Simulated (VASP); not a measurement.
# SbPb (I4/mmm) in VASP: single point with PBEsol

Aim: the single point of SbPb with PBEsol.

All numbers are computed with VASP 6.6.1; they aren't measurements. Logs are shortened: lines on timing, memory, paths and dates and some standing lists are left out, and cuts for length are marked.

## 1. The cell of the first run

The structure is tetragonal, space group I4/mmm (No. 139). The conventional cell has a = 4.605 Å, b = 4.605 Å, c = 6.322 Å, α = 90.00°, β = 90.00°, γ = 90.00°. Within 4.2 Å of Sb (site symmetry 4/mmm) lie 6 Pb at 3.16 to 3.26 Å. Within 4.2 Å of Pb (site symmetry 4/mmm) lie 6 Sb at 3.16 to 3.26 Å.

## 2. Single point, PBEsol

File INCAR:

```
SYSTEM = SbPb
  ALGO = Normal
  EDIFF = 1E-7
  ENCUT = 520
  GGA = PS
  ISIF = 2
  ISMEAR = 1
  LASPH = .True.
  LCHARG = .False.
  LREAL = .False.
  LWAVE = .False.
  NBANDS = 16
  NELM = 80
  PREC = Accurate
  SIGMA = 0.1
```

File KPOINTS:

```
k-points
0
Gamma
  10 10 10
  0 0 0
```

File POSCAR:

```
SbPb
1.0
    0.0000000000      3.2560802900      3.1612430000
    3.2560802900      0.0000000000      3.1612430000
    3.2560802900      3.2560802900      0.0000000000
Sb Pb
1 1
Direct
    0.5000000000      0.5000000000      0.5000000000
    0.0000000000      0.0000000000      0.0000000000
```

Potentials or basis: VASP PAW PBE potentials, release 64 (Sb, Pb_d).

The run is started by

```bash
cat potpaw_PBE.64/Sb/POTCAR potpaw_PBE.64/Pb_d/POTCAR > POTCAR
mpirun -np 1 vasp_std > vasp.out
```

OUTCAR:

```text
SYSTEM = SbPb
   EDIFF = 1E-7
   ENCUT = 520
   GGA = PS
   ISIF = 2
   ISMEAR = 1
   LASPH = .True.
   LREAL = .False.
   NELM = 80
   PREC = Accurate

 ion  position               nearest neighbor table
   1  0.500  0.500  0.500-   2 3.16   2 3.16   2 3.26   2 3.26   2 3.26   2 3.26
   2  0.000  0.000  0.000-   1 3.16   1 3.16   1 3.26   1 3.26   1 3.26   1 3.26

  LATTYP: Found a body centered tetragonal cell.
 ALAT       =     4.6047929063
 C/A-ratio  =     1.3730228761

  Lattice vectors:

 A1 = (   0.0000000000,  -3.2560802900,  -3.1612430000)
 A2 = (   0.0000000000,   3.2560802900,  -3.1612430000)
 A3 = (   3.2560802900,   0.0000000000,   3.1612430000)

Analysis of symmetry for initial positions (statically):
=====================================================================
 Subroutine PRICEL returns:
 Original cell was already a primitive cell.

 Routine SETGRP: Setting up the symmetry group for a
 body centered tetragonal supercell.

 Subroutine GETGRP returns: Found 16 space group operations
 (whereof 16 operations were pure point group operations)
 out of a pool of 16 trial point group operations.

The static configuration has the point symmetry D_4h.

Analysis of symmetry for dynamics (positions and initial velocities):
=====================================================================
 Subroutine PRICEL returns:
 Original cell was already a primitive cell.

 Routine SETGRP: Setting up the symmetry group for a
 body centered tetragonal supercell.

 Subroutine GETGRP returns: Found 16 space group operations
 (whereof 16 operations were pure point group operations)
 out of a pool of 16 trial point group operations.

The dynamic configuration has the point symmetry D_4h.

 Subroutine INISYM returns: Found 16 space group operations
 (whereof 16 operations are pure point group operations),
 and found     1 'primitive' translations

----------------------------------------------------------------------------------------

                                     Primitive cell

  volume of cell :      67.0314

  direct lattice vectors                    reciprocal lattice vectors
     0.000000000  3.256080290  3.161243000    -0.153558867  0.153558867  0.158165633
[... 77 lines left out ...]
   PREC   = accura    normal or accurate (medium, high low for compatibility)
   ISTART =      0    job   : 0-new  1-cont  2-samecut
   ICHARG =      2    charge: 1-file 2-atom 10-const
   ISPIN  =      1    spin polarized calculation?
   LNONCOLLINEAR =      F non collinear calculations
   LSORBIT =      F    spin-orbit coupling
   LASPH  =      T    aspherical Exc in radial PAW
   ENCUT  =  520.0 eV  38.22 Ry    6.18 a.u.   8.44  8.44  8.56*2*pi/ulx,y,z
   NELM   =     80;   NELMIN=  2; NELMDL= -5     # of ELM steps
   EDIFF  = 0.1E-06   stopping-criterion for ELM
   LREAL  =      F    real-space projection
   EDIFFG = 0.1E-05   stopping-criterion for IOM
   NSW    =      0    number of steps for IOM
   IBRION =     -1    ionic relax: 0-MD 1-quasi-New 2-CG
   NFREE  =      0    steps in history (QN), initial steepest desc. (CG)
   ISIF   =      2    stress and relaxation
   ISYM   =      2    0-nonsym 1-usesym 2-fastsym
   POTIM  = 0.5000    time-step for ionic-motion
   TEBEG  =    0.0;   TEEND  =   0.0 temperature during run
   PSTRESS=    0.0 pullay stress
   NELECT =      19.0000    total number of electrons
   NUPDOWN=      -1.0000    fix difference up-down
   EMIN   =  10.00;   EMAX   =-10.00  energy-range for DOS
   EFERMI =   0.00;   METHOD = LEGACY
   ISMEAR =     1;   SIGMA  =   0.10  broadening in eV -4-tet -1-fermi 0-gaus
   EFERMI_NEDOS =   21; number of points for ismear=-14 and -15
   IALGO  =     38    algorithm
   IMIX   =      4    mixing-type and parameters
     AMIX     =   0.40;   BMIX     =  1.00
     AMIX_MAG =   1.60;   BMIX_MAG =  1.00
  volume/ion in A,a.u.               =      33.52       226.17
  Fermi-wavevector in a.u.,A,eV,Ry     =   1.075392  2.032196 15.734692  1.156467
  Thomas-Fermi vector in A             =   2.211247
   LORBIT       =      0    0 simple, 1 ext, 2 COOP (PROOUT), +10 PAW based schemes
   GGA     = PS    functional components
   LHFCALC =     F    Hartree Fock is set to
   AEXX    =    0.0000 exact exchange contribution
   IVDW    =     0    specifies the selected vdW correction
   LEPSILON=     F    determine dielectric tensor
   LRPA    =     F    only Hartree local field effects (RPA)
 non-spin polarized calculation
 Methfessel and Paxton  Order N= 1 SIGMA  =   0.10
  energy-cutoff  :      520.00
  volume of cell :       67.03
 maximum number of plane-waves:      1826
 NGX is ok and might be reduce to    36
   NGX = 17   NGY = 17   NGZ = 17

 number of electron      19.0000004 magnetization

 Free energy of the ion-electron system (eV)
  ---------------------------------------------------
  ext. energy  EPLUGINS =         0.00000000
  ---------------------------------------------------
  free energy    TOTEN  =        -8.31437135 eV

  energy without entropy =       -8.31467372  energy(sigma->0) =       -8.31447214

 E-fermi :   5.5017     XC(G=0):  -9.5085

 val. band max:        5.4976120920   @ k =  -0.4000   0.1000   0.3000
 cond. band min:       5.5063856289   @ k =   0.2000  -0.0000   0.0000
 fundamental gap:      0.0087735369
 Fermi energy:         5.5016829972

 k-point     1 :       0.0000    0.0000    0.0000
  band No.  band energies     occupation
      1     -11.0896      2.00000
      2     -11.0826      2.00000
      3     -11.0678      2.00000
      4     -11.0678      2.00000
      5     -11.0631      2.00000
      6      -5.7030      2.00000
[... 433 lines left out ...]
      3     -11.0711      2.00000
      4     -11.0457      2.00000
      5     -11.0447      2.00000
      6      -4.0092      2.00000
[... 8 lines left out ...]
     15      14.9591      0.00000
     16      15.2554      0.00000

 [... further k-points ...]
[... 5 lines left out ...]
  --------------------------------------------------------------------------------------
  -------------------------------------------------------------------------------------
  Total       -1.8432694     -1.8432694     -0.7945170      0.0000000      0.0000000      0.0000000
  in kB      -44.0576489    -44.0576489    -18.9904700      0.0000000      0.0000000      0.0000000
  external PRESSURE =     -35.7019226 kB  Pullay stress =       0.0000000 kB

 VOLUME and BASIS-vectors are now :
 -----------------------------------------------------------------------------
  energy-cutoff  :      520.00
  volume of cell :       67.03
      direct lattice vectors                 reciprocal lattice vectors
     0.000000000  3.256080290  3.161243000    -0.153558867  0.153558867  0.158165633
     3.256080290  0.000000000  3.161243000     0.153558867 -0.153558867  0.158165633
     3.256080290  3.256080290  0.000000000     0.153558867  0.153558867 -0.158165633

 POSITION                                       TOTAL-FORCE (eV/Angst)
 -----------------------------------------------------------------------------------
      3.25608      3.25608      3.16124         0.000000      0.000000      0.000000
      0.00000      0.00000      0.00000         0.000000      0.000000     -0.000000
 -----------------------------------------------------------------------------------
    total drift:                               -0.000000      0.000000      0.000000

  FREE ENERGIE OF THE ION-ELECTRON SYSTEM (eV)
  ---------------------------------------------------
  free  energy   TOTEN  =        -8.3143713549 eV

  energy  without entropy=       -8.3146737208  energy(sigma->0) =       -8.31447214
```

OSZICAR:

```text
N       E                     dE             d eps       ncg     rms          rms(c)
DAV:   1     0.139298185862E+03    0.13930E+03   -0.82555E+03  3272   0.109E+03
DAV:   2    -0.104194320879E+00   -0.13940E+03   -0.13604E+03  3696   0.295E+02
DAV:   3    -0.814198540178E+01   -0.80378E+01   -0.79573E+01  4152   0.766E+01
DAV:   4    -0.833524042490E+01   -0.19326E+00   -0.19309E+00  4152   0.146E+01
DAV:   5    -0.834403193133E+01   -0.87915E-02   -0.87914E-02  4520   0.263E+00    0.167E+00
DAV:   6    -0.831643676792E+01    0.27595E-01   -0.61646E-02  4400   0.291E+00    0.933E-01
DAV:   7    -0.831448210481E+01    0.19547E-02   -0.18972E-02  4400   0.130E+00    0.352E-01
DAV:   8    -0.831437912021E+01    0.10298E-03   -0.19172E-03  4160   0.510E-01    0.259E-02
DAV:   9    -0.831436975936E+01    0.93609E-05   -0.15262E-04  4472   0.123E-01    0.157E-02
DAV:  10    -0.831437144555E+01   -0.16862E-05   -0.19742E-05  3872   0.305E-02    0.489E-03
DAV:  11    -0.831437156539E+01   -0.11984E-06   -0.15649E-06  4488   0.133E-02    0.115E-03
DAV:  12    -0.831437132002E+01    0.24538E-06   -0.24150E-07  3760   0.453E-03    0.279E-04
DAV:  13    -0.831437135493E+01   -0.34918E-07   -0.50739E-09  2488   0.798E-04
   1 F= -.83143714E+01 E0= -.83144721E+01  d E =0.302366E-03
```

It took 71 s on 1 thread of Intel Xeon Platinum 8488C (Sapphire Rapids), shared host; peak memory 0.28 GiB.

What came out:

```
Free energy : -8.3144 eV
Pressure    : -3.6 GPa
```

Levels at points of the mesh, in eV from the Fermi level:
| k point | band 8 | band 9 | band 10 | band 11 | band 12 | band 13 |
| --- | --- | --- | --- | --- | --- | --- |
| (0.00, 0.00, 0.00) | -0.78 | -0.42 | -0.42 | 4.15 | 4.15 | 4.91 |
| (0.50, 0.00, 0.00) | 0.07 | 0.15 | 0.76 | 1.09 | 1.21 | 1.42 |
| (0.50, 0.50, 0.00) | -4.27 | -2.36 | -2.36 | 3.12 | 6.15 | 6.15 |
| (0.50, 0.00, 0.50) | -4.22 | -2.45 | -2.10 | 3.22 | 5.85 | 6.66 |

Caveat: the PAW data sets were made with another functional, which shifts forces and pressure a little; spin-orbit coupling is left out, which moves the levels of the heavy elements.
